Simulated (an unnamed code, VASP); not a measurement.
## Cross-check of Al38P12O87 (glassy 76Al2O3-24P2O5 (mol %)) between VASP and the unnamed code

Aim: how closely do two programs agree when they are given the same cell, functional and k mesh? The cell is taken from a series of runs on this material, whose earlier steps may have relaxed, scaled, displaced or heated it; both programs get it as it stands.

Main program and level: unnamed code; plane waves, with VASP 6.6.1 beside it; PBE.

## (1) The structure

The cell holds 137 atoms: 38 Al, 12 P and 87 O. Cell: a = 11.638 Å, b = 11.638 Å, c = 11.638 Å, α = 90.0°, β = 90.0°, γ = 90.0°. As first built, before any earlier steps moved the atoms or strained the cell (in the runner's words): 137 atoms (38 Al, 12 P, 87 O) placed at random at 2.77 g/cm^3, melted at 4000 K for 10 ps at fixed volume with the Morse and Coulomb pair potential with partial charges (Pedone, Malavasi, Menziani, Cormack and Segre, J. Phys. Chem. B 110, 11780 (2006)). Quenched from 4000 K to 300 K at 50 K/ps and fixed volume, held 10 ps at zero pressure. The cell carries charge −1.

## (2) the unnamed code: single point, PBE

The unnamed code runs on its PAW soft_1 files.

A single point takes one fixed geometry, so differences don't come from the geometry; what else differs is listed under the comparison.

The input, input.yaml:

```yaml
crystal:
  lattice:
    - [11.63754, 0.0, 0.0]
    - [0.0, 11.63754, 0.0]
    - [0.0, 0.0, 11.63754]
  atoms:
    - { symbol: Al, position: [0.68601, 0.10194, 0.42719] }
    - { symbol: Al, position: [0.88032, 0.0069, 0.57123] }
    - { symbol: Al, position: [0.09454, 0.3973, 0.34369] }
    - { symbol: Al, position: [0.61373, 0.33177, 0.54778] }
    - { symbol: Al, position: [0.83314, 0.4834, 0.57869] }
    - { symbol: Al, position: [0.10542, 0.07972, 0.14164] }
    - { symbol: Al, position: [0.08987, 0.04693, 0.71075] }
    - { symbol: Al, position: [0.12988, 0.21859, 0.52917] }
    - { symbol: Al, position: [0.90905, 0.44876, 0.01592] }
    - { symbol: Al, position: [0.54338, 0.99174, 0.92224] }
    - { symbol: Al, position: [0.28902, 0.84019, 0.27346] }
    - { symbol: Al, position: [0.50524, 0.21934, 0.33113] }
    - { symbol: Al, position: [0.87151, 0.70301, 0.15409] }
    - { symbol: Al, position: [0.00932, 0.86567, 0.02431] }
    - { symbol: Al, position: [0.32142, 0.0778, 0.60627] }
    - { symbol: Al, position: [0.50511, 0.42155, 0.78713] }
    - { symbol: Al, position: [0.29983, 0.12832, 0.33227] }
    - { symbol: Al, position: [0.71884, 0.86107, 0.44229] }
    - { symbol: Al, position: [0.37082, 0.22178, 0.94289] }
    - { symbol: Al, position: [0.13021, 0.27169, 0.86683] }
    - { symbol: Al, position: [0.36468, 0.7357, 0.62069] }
    - { symbol: Al, position: [0.87912, 0.66019, 0.88296] }
    - { symbol: Al, position: [0.19841, 0.01218, 0.91638] }
    - { symbol: Al, position: [0.14448, 0.32927, 0.09442] }
    - { symbol: Al, position: [0.49988, 0.18776, 0.74729] }
    - { symbol: Al, position: [0.73084, 0.863, 0.74138] }
    - { symbol: Al, position: [0.80142, 0.01514, 0.95752] }
    - { symbol: Al, position: [0.99045, 0.85776, 0.79445] }
    - { symbol: Al, position: [0.87181, 0.25682, 0.61225] }
    - { symbol: Al, position: [0.08991, 0.5972, 0.96645] }
[... 101 atom lines left out ...]
    - { symbol: O, position: [0.68911, 0.96241, 0.86085] }
    - { symbol: O, position: [0.50897, 0.13633, 0.88687] }
    - { symbol: O, position: [0.93019, 0.83952, 0.14567] }
    - { symbol: O, position: [0.10466, 0.57138, 0.6198] }
    - { symbol: O, position: [0.20394, 0.59436, 0.86602] }
    - { symbol: O, position: [0.82072, 0.37914, 0.91286] }
total_charge: -1
kpoints:
  mp_grid: { grid: [1, 1, 1] }
hamiltonian:
  xc: pbe
  pseudopotentials: { kind: paw, paw: { folder: soft_1 } }
scf:
  occupations: { method: fermi_dirac, width: 0.01 }
  lower_state_search: "off"
output:
  forces: true
  stress: true
  populations: true
  dos:
    method: { smearing: { sigma: 0.15 } }
    de: 0.1
    projected: { site_lists: { Al: [Al], O: [O], P: [P] } }
  eigenvalues: true
  write_density: true
  write_potential: true
  volumetric_format: npy
magnetization:
  spin_polarized: true
  initial_magnetization: 1
```

Launch:

```bash
$ dft run input.yaml --threads 4 --pin off --max-ram 8192MiB --backend cpu --events-out ev --progress --plain --runs-dir out
```

Numbers of over 12 decimals in the logs are rounded to 6 here.

Output:

```text
Engine: dft, x86_64-unknown-linux-gnu
Pseudopotentials: kind: paw
Pseudopotential: Al, paw, valence charge 3, recommended cutoff 420 eV (normal), soft_1/Al.paw
Pseudopotential: P, paw, valence charge 5, recommended cutoff 420 eV (normal), soft_1/P.paw
Pseudopotential: O, paw, valence charge 6, recommended cutoff 420 eV (normal), soft_1/O.paw
Functional definition: PBE
  parameter kappa = 0.804
  parameter beta = 0.066725
  exchange = pbe_x(kappa = kappa, mu = beta*pi^2/3)
  correlation = pbe_c(beta = beta)
Crystal: 137 atoms, lattice volume = 1576.099 Å³
Basis set: ecut = 420 eV, 31031 PW (Γ), exchange–correlation on 160×160×160 points (8 copies of the dense FFT grid, shifted against one another)
Bands: 486, of which v1, the nominal top of the filled ones, is band 349 counted from 1 (348 counted from 0)
Symmetry: 1 space group operations
Space group: P1 (ITA 1), of the structure as read, at distance tolerance 1.2e-4 Å
Magnetic group: BNS 1.1 (UNI 1), of the structure as read, at distance tolerance 1.2e-4 Å
k-points: 1
Non-local potential: Al, projectors of the file, l = 0: 2, l = 1: 2, l = 2: 1
Non-local potential: P, projectors of the file, l = 0: 2, l = 1: 2, l = 2: 1
Non-local potential: O, projectors of the file, l = 0: 2, l = 1: 2, l = 2: 1
PAW form: soft (Blöchl's): semilocal exchange-correlation on the pseudo side does not see the compensation charge
PAW one-centre angular grid: Al, 110 points (default); XC on 64 Gauss nodes
PAW one-centre angular grid: P, 110 points (default); XC on 64 Gauss nodes
PAW one-centre angular grid: O, 110 points (default); XC on 64 Gauss nodes
Initial density: superposition of atomic densities (chi_scale 0.1, normalization cell, long waves kept (reshape's long-wave potential 0.60 eV rms))
Starting moments: Σ|m| = 1 μB on 137 of 137 sites
Initial wavefunctions: pseudopotential atomic-orbital guess
Functional: x = pbe(κ = 0.804, μ = 0.219515), c = pbe(β = 0.066725)
SCF iter   1: F=—  HF=-79074.545792 eV  |F-HF|=—  |Δ(HF+E_count)|=         —  Δρ=6.55e-2 (↑6.51e-2 ↓6.55e-2)  dr2=2.67e2  dr2_m=9.04e-3  M=1.000 μB ∫|m|=1.004 μB  β_m=1.00  ethr=3.10e-3  ⟨swp⟩=6.0  Hψ=4340  notcnv=0  defer=176
preconditioner: auto → Resta (q_TF=auto, 2.381 Å⁻¹)  ε∞=3.0  [insulator: Δε(μ)=1.204 eV  Ē_g=17.196 eV  σ=0.010 eV  W_gap=1.00  n_scr=364 (ndim 8)  ℏωp=24.6 eV  f_vac=0.020  D(μ)=0.00/eV (n_scr^D=0)  ε∞_Penn≈3.0]
spin=Collinear: Resta preconditioning applied to the charge; magnetization (m = ρ↑ − ρ↓) channel mixes plain (no charge-response kernel on spin).
SCF iter   2: F=—  HF=-79015.518060 eV  |F-HF|=—  |Δ(HF+E_count)|=         —  Δρ=2.94e-2 (↑2.93e-2 ↓2.94e-2)  dr2=6.24e1  dr2_m=6.28e-4  M=0.975 μB ∫|m|=1.018 μB  β_m=0.30  ethr=3.10e-3  ⟨swp⟩=3.0  Hψ=1815  notcnv=0  defer=266
Mixer restart at iter 2: flushing history
SCF iter   3: F=—  HF=-79004.127586 eV  |F-HF|=—  |Δ(HF+E_count)|=    1.14e1  Δρ=1.86e-2 (↑1.85e-2 ↓1.86e-2)  dr2=2.20e1  dr2_m=1.02e-3  M=0.970 μB ∫|m|=1.017 μB  β_m=0.30  ethr=3.10e-3  ⟨swp⟩=4.0  Hψ=1773  notcnv=0  defer=262
SCF iter   4: F=—  HF=-78999.891444 eV  |F-HF|=—  |Δ(HF+E_count)|=    4.24e0  Δρ=1.05e-2 (↑1.05e-2 ↓1.05e-2)  dr2=3.77e0  dr2_m=1.71e-3  M=0.957 μB ∫|m|=1.021 μB  β_m=0.30  ethr=3.10e-3  ⟨swp⟩=3.5  Hψ=1793  notcnv=0  defer=262
SCF iter   5: F=—  HF=-78999.624752 eV  |F-HF|=—  |Δ(HF+E_count)|=   2.67e-1  Δρ=1.73e-3 (↑1.71e-3 ↓1.73e-3)  dr2=1.72e-1  dr2_m=1.46e-3  M=0.931 μB ∫|m|=0.984 μB  β_m=0.30  ethr=5.41e-4  ⟨swp⟩=6.0  Hψ=1685  notcnv=0  defer=261
SCF iter   6: F=—  HF=-78999.661738 eV  |F-HF|=—  |Δ(HF+E_count)|=   3.70e-2  Δρ=1.19e-3 (↑1.17e-3 ↓1.19e-3)  dr2=7.72e-2  dr2_m=7.06e-4  M=0.939 μB ∫|m|=0.987 μB  β_m=0.30  ethr=2.47e-5  ⟨swp⟩=3.5  Hψ=1190  notcnv=0  defer=261
SCF iter   7: F=—  HF=-78999.710254 eV  |F-HF|=—  |Δ(HF+E_count)|=   4.85e-2  Δρ=4.67e-4 (↑4.57e-4 ↓4.67e-4)  dr2=8.50e-3  dr2_m=3.12e-4  M=0.937 μB ∫|m|=0.987 μB  β_m=0.30  ethr=1.11e-5  ⟨swp⟩=5.0  Hψ=1270  notcnv=0  defer=261
SCF iter   8: F=—  HF=-78999.717364 eV  |F-HF|=—  |Δ(HF+E_count)|=   7.11e-3  Δρ=2.03e-4 (↑2.03e-4 ↓2.01e-4)  dr2=2.08e-3  dr2_m=1.69e-4  M=0.939 μB ∫|m|=0.989 μB  β_m=0.30  ethr=1.22e-6  ⟨swp⟩=3.0  Hψ=1400  notcnv=0  defer=261
Mixer restart at iter 8: flushing history
spin-set hold released at iteration 8 (site moments contracting): the magnetisation degrees of freedom join the quasi-Newton model from the next iteration; the mixer history was flushed
SCF iter   9: F=—  HF=-78999.718219 eV  |F-HF|=—  |Δ(HF+E_count)|=   8.55e-4  Δρ=1.36e-4 (↑1.36e-4 ↓1.34e-4)  dr2=1.04e-3  dr2_m=9.42e-5  M=0.942 μB ∫|m|=0.994 μB  β_m=0.58  ethr=2.98e-7  ⟨swp⟩=2.0  Hψ=1118  notcnv=0  defer=261
SCF iter  10: F=—  HF=-78999.719772 eV  |F-HF|=—  |Δ(HF+E_count)|=   1.55e-3  Δρ=6.09e-5 (↑6.09e-5 ↓5.47e-5)  dr2=2.38e-4  dr2_m=8.31e-6  M=0.950 μB ∫|m|=1.003 μB  β_m=0.63  ethr=1.50e-7  ⟨swp⟩=3.5  Hψ=1255  notcnv=0  defer=261
[...]
--- Löwdin populations: 137 sites ---
  site symbol       q [e]    m [muB]
     0     Al      1.6703     0.0170
     1     Al      1.6628     0.0167
     2     Al      1.6748     0.0096
     3     Al      1.6283     0.0070
     4     Al      1.6112     0.0087
     5     Al      1.6876     0.0309
     6     Al      1.6897     0.0129
     7     Al      1.6865     0.0130
     8     Al      1.6481     0.0108
     9     Al      1.6678     0.0197
    10     Al      1.6295     0.0211
    11     Al      1.6865     0.0084
    12     Al      1.6510     0.0169
    13     Al      1.6844     0.0198
    14     Al      1.6879     0.0186
    15     Al      1.6846     0.0070
    16     Al      1.7058     0.0138
    17     Al      1.6716     0.0188
    18     Al      1.6900     0.0167
    19     Al      1.6633     0.0133
    20     Al      1.5972     0.0099
    21     Al      1.6877     0.0172
    22     Al      1.6381     0.0521
    23     Al      1.6924     0.0151
[...]
129      O      6.7555     0.0008
   130      O      6.7665     0.0010
   131      O      6.8250     0.0085
   132      O      6.8456     0.0031
   133      O      6.8607     0.0049
   134      O      6.7586     0.0010
   135      O      6.7744     0.0009
   136      O      6.7488     0.0012
  spilling = 0.011560 (of n_electrons = 697.000000)
```

Wall time 41 s (4 threads of Intel Xeon Platinum 8488C (Sapphire Rapids), shared host); peak memory 4 GiB.

The column dr2 measures how far the density is from self-consistency, as an energy; F and HF (Harris–Foulkes) agree once it is small.

## (3) VASP: single point, PBE

The same cell, functional, mesh and smearing now go to VASP, with its own data sets.

Lines of VASP's logs that name or quote its potential files are left out.

The input, INCAR:

```
SYSTEM = Al38P12O87
PREC = Accurate
ENCUT = 600
EDIFF = 1E-06
NELM = 200
ISMEAR = -1
SIGMA = 0.01
LREAL = Auto
ALGO = Normal
GGA = PE
NELECT = 697
NBANDS = 444
ISPIN = 2
MAGMOM = 0 0 0 0 0 0 0 0 0 0 0 0 0 0 0 0 0 0 0 0 0 0 0.01 0 0 0 0 0 0 0 0.01 0 0 0 0 0 0 0 0 0 0 0 0 0 0 0 0 0 0 0 0 0 0 0 0 0 0 0.01 0 0 0 0 0 0 0 0 0 0 0 0 0 0 0 0 0 0 0 0 0 0 0 0 0 0 0 0 0 0 0 0 0 0 0 0 0 0 0 0 0 0 0 0 0 0 0 0 0 0 0 0 0 0 0 0 0 0 0 0 0 0 0 0 0 0 0 0 0 0 0 0 0 0 0 0 0 0 0
LORBIT = 11
LWAVE = .FALSE.
LCHARG = .FALSE.
ISIF = 2
LASPH = .TRUE.
GGA_COMPAT = .FALSE.
```

The input, POSCAR:

```
Al38P12O87
1.0
   11.6375400000      0.0000000000      0.0000000000
    0.0000000000     11.6375400000      0.0000000000
    0.0000000000      0.0000000000     11.6375400000
Al P O
38 12 87
Direct
    0.6860100000      0.1019400000      0.4271900000
    0.8803200000      0.0069000000      0.5712300000
    0.0945400000      0.3973000000      0.3436900000
    0.6137300000      0.3317700000      0.5477800000
    0.8331400000      0.4834000000      0.5786900000
    0.1054200000      0.0797200000      0.1416400000
    0.0898700000      0.0469300000      0.7107500000
    0.1298800000      0.2185900000      0.5291700000
    0.9090500000      0.4487600000      0.0159200000
    0.5433800000      0.9917400000      0.9222400000
    0.2890200000      0.8401900000      0.2734600000
    0.5052400000      0.2193400000      0.3311300000
    0.8715100000      0.7030100000      0.1540900000
    0.0093200000      0.8656700000      0.0243100000
    0.3214200000      0.0778000000      0.6062700000
    0.5051100000      0.4215500000      0.7871300000
    0.2998300000      0.1283200000      0.3322700000
    0.7188400000      0.8610700000      0.4422900000
    0.3708200000      0.2217800000      0.9428900000
    0.1302100000      0.2716900000      0.8668300000
    0.3646800000      0.7357000000      0.6206900000
    0.8791200000      0.6601900000      0.8829600000
    0.1984100000      0.0121800000      0.9163800000
    0.1444800000      0.3292700000      0.0944200000
    0.4998800000      0.1877600000      0.7472900000
    0.7308400000      0.8630000000      0.7413800000
    0.8014200000      0.0151400000      0.9575200000
    0.9904500000      0.8577600000      0.7944500000
    0.8718100000      0.2568200000      0.6122500000
    0.0899100000      0.5972000000      0.9664500000
[... 101 atom lines left out ...]
    0.6891100000      0.9624100000      0.8608500000
    0.5089700000      0.1363300000      0.8868700000
    0.9301900000      0.8395200000      0.1456700000
    0.1046600000      0.5713800000      0.6198000000
    0.2039400000      0.5943600000      0.8660200000
    0.8207200000      0.3791400000      0.9128600000
```

The input, KPOINTS:

```
Automatic mesh
0
Gamma
1 1 1
0 0 0
```

PAW data sets: Al, P and O (PBE family, release 64).

Launch:

```bash
$ export OMP_NUM_THREADS=3
$ mpirun -np 1 vasp_gam
```

Output:

```text
[banner, memory and clock lines left out]
running    1 mpi-ranks, on    1 nodes
[...]
Offloading initialized ...    1 GPUs detected
[...]
LDA part: xc-table for (Slater+PW92), standard interpolation
 POSCAR, INCAR and KPOINTS ok, starting setup
[...]
entering main loop
       N       E                     dE             d eps       ncg     rms          rms(c)
DAV:   1     0.671955676457E+04    0.67196E+04   -0.45072E+05  1792   0.174E+03
DAV:   2    -0.561125310471E+03   -0.72807E+04   -0.70441E+04  2192   0.394E+02
DAV:   3    -0.113132659995E+04   -0.57020E+03   -0.56607E+03  2096   0.116E+02
DAV:   4    -0.114282948478E+04   -0.11503E+02   -0.11450E+02  2112   0.177E+01
DAV:   5    -0.114308285485E+04   -0.25337E+00   -0.25287E+00  2120   0.249E+00BRMIX: very serious problems
 the old and the new charge density differ
 old charge density:   696.00000 new  697.00000
    0.970E+01
DAV:   6    -0.997561701964E+03    0.14552E+03   -0.60227E+02  2016   0.369E+01    0.482E+01
DAV:   7    -0.997853014016E+03   -0.29131E+00   -0.25471E+01  2168   0.821E+00    0.151E+01
DAV:   8    -0.997408597771E+03    0.44442E+00   -0.17942E+00  2104   0.280E+00    0.714E+00
DAV:   9    -0.997404173987E+03    0.44238E-02   -0.61406E-01  2136   0.202E+00    0.134E+00
[...]
DAV:  18    -0.997450052039E+03    0.12649E-05   -0.30229E-05  2168   0.132E-02    0.979E-03
DAV:  19    -0.997450051367E+03    0.67276E-06   -0.11153E-05  2112   0.817E-03    0.492E-03
DAV:  20    -0.997450051742E+03   -0.37572E-06   -0.26609E-06  1496   0.379E-03
   1 F= -.99745005E+03 E0= -.99744895E+03  d E =-.219788E-02  mag=     0.9550
```

Hardware: 1 × NVIDIA H100 80GB HBM3 (shared with other runs) with 1 MPI rank × 3 threads of AMD EPYC 7R13 (Zen 3), shared host.

Parts of OUTCAR (step 3):

```text
 magnetization (x)
# of ion       s       p       d       tot
------------------------------------------
    1        0.004   0.001   0.000   0.004
    2        0.005   0.000   0.000   0.005
    3        0.001   0.000   0.000   0.002
    4        0.001   0.000   0.000   0.001
    5        0.001   0.000   0.000   0.001
    6        0.004   0.001   0.000   0.005
    7        0.003   0.000   0.000   0.003
    8        0.002   0.000   0.000   0.003
    9        0.002   0.000   0.000   0.003
   10        0.003   0.001   0.000   0.004
   11        0.004   0.001   0.000   0.005
   12        0.002   0.000   0.000   0.002
   13        0.003   0.001   0.000   0.003
[...]
--------------------------------------------------
tot          0.337  -0.016   0.000   0.321

[... 2 further parts left out ...]
[key lines of the parts left out:]
E-fermi :   7.0362
```

The run ends at a pressure of 5.17 GPa, with forces up to 0.14 eV/Å.

## (4) Differences

Known differences besides the potentials themselves: VASP starts from the moments at which the unnamed code ended; the cutoff is 420 eV in the unnamed code and 600 eV in VASP (PREC = Accurate, projectors in real space). Total energies have different zeros and are not compared.

The two programs side by side:

```csv
quantity,unnamed code,VASP,difference
total moment (μB),0.95,0.95,0.00
```

Forces on 8 of the 137 atoms, those with the largest forces and the largest differences (eV/Å; atoms numbered as in POSCAR):

| atom | unnamed code x, y, z | VASP x, y, z |
| --- | --- | --- |
| O60 | 0.013, -0.027, 0.005 | 0.047, 0.041, -0.087 |
| O74 | -0.006, 0.005, 0.006 | -0.011, -0.028, 0.115 |
| O80 | -0.005, 0.018, -0.018 | -0.121, 0.023, 0.004 |
| O93 | 0.007, 0.023, 0.004 | -0.028, 0.118, -0.010 |
| O108 | 0.009, 0.013, -0.001 | -0.045, -0.068, -0.087 |
| O115 | 0.009, 0.010, -0.007 | 0.017, 0.127, -0.022 |
| O122 | -0.011, -0.008, -0.002 | -0.099, -0.059, 0.039 |
| O131 | 0.013, 0.019, -0.003 | 0.109, 0.081, 0.031 |

The forces differ by 35 meV/Å r.m.s., where the r.m.s. force is 0.012 eV/Å in the unnamed code and 0.037 eV/Å in VASP: the atoms lie near their places of rest in the unnamed code, so a percentage would say little (all taken over all components). The cell carries a charge of -1 e against a uniform background, so its pressure also hangs on how the neutralising background is counted, and in a defect's cell a gap may be the spacing between its levels.

## (5) Outcome

```json
{"r.m.s. force difference (single point, PBE)": "35 meV/Å"}
```

**Reading.** The r.m.s. force difference is 35 meV/Å (single point, PBE), beyond the 12 meV/Å picked in this series as the mark of a large difference. What causes the difference of the single point, PBE pair stays open here. How closely two codes agree says nothing of how well the functional describes the real material.

[Lines on the potential files, build, host, timing and source positions are cut from VASP's logs without a mark.]

[Logs are printed without paths, hosts, clocks, repeated set-up lines and the standing remarks that a program may print on its own settings, such as how far it seeks lower states.]

[Hosts, paths, dates, database ids (printed as entryN), source tags and the programs' standing remarks are cut or masked in the printed files.]

[VASP runs that did not converge can be left out without a line of their own.]
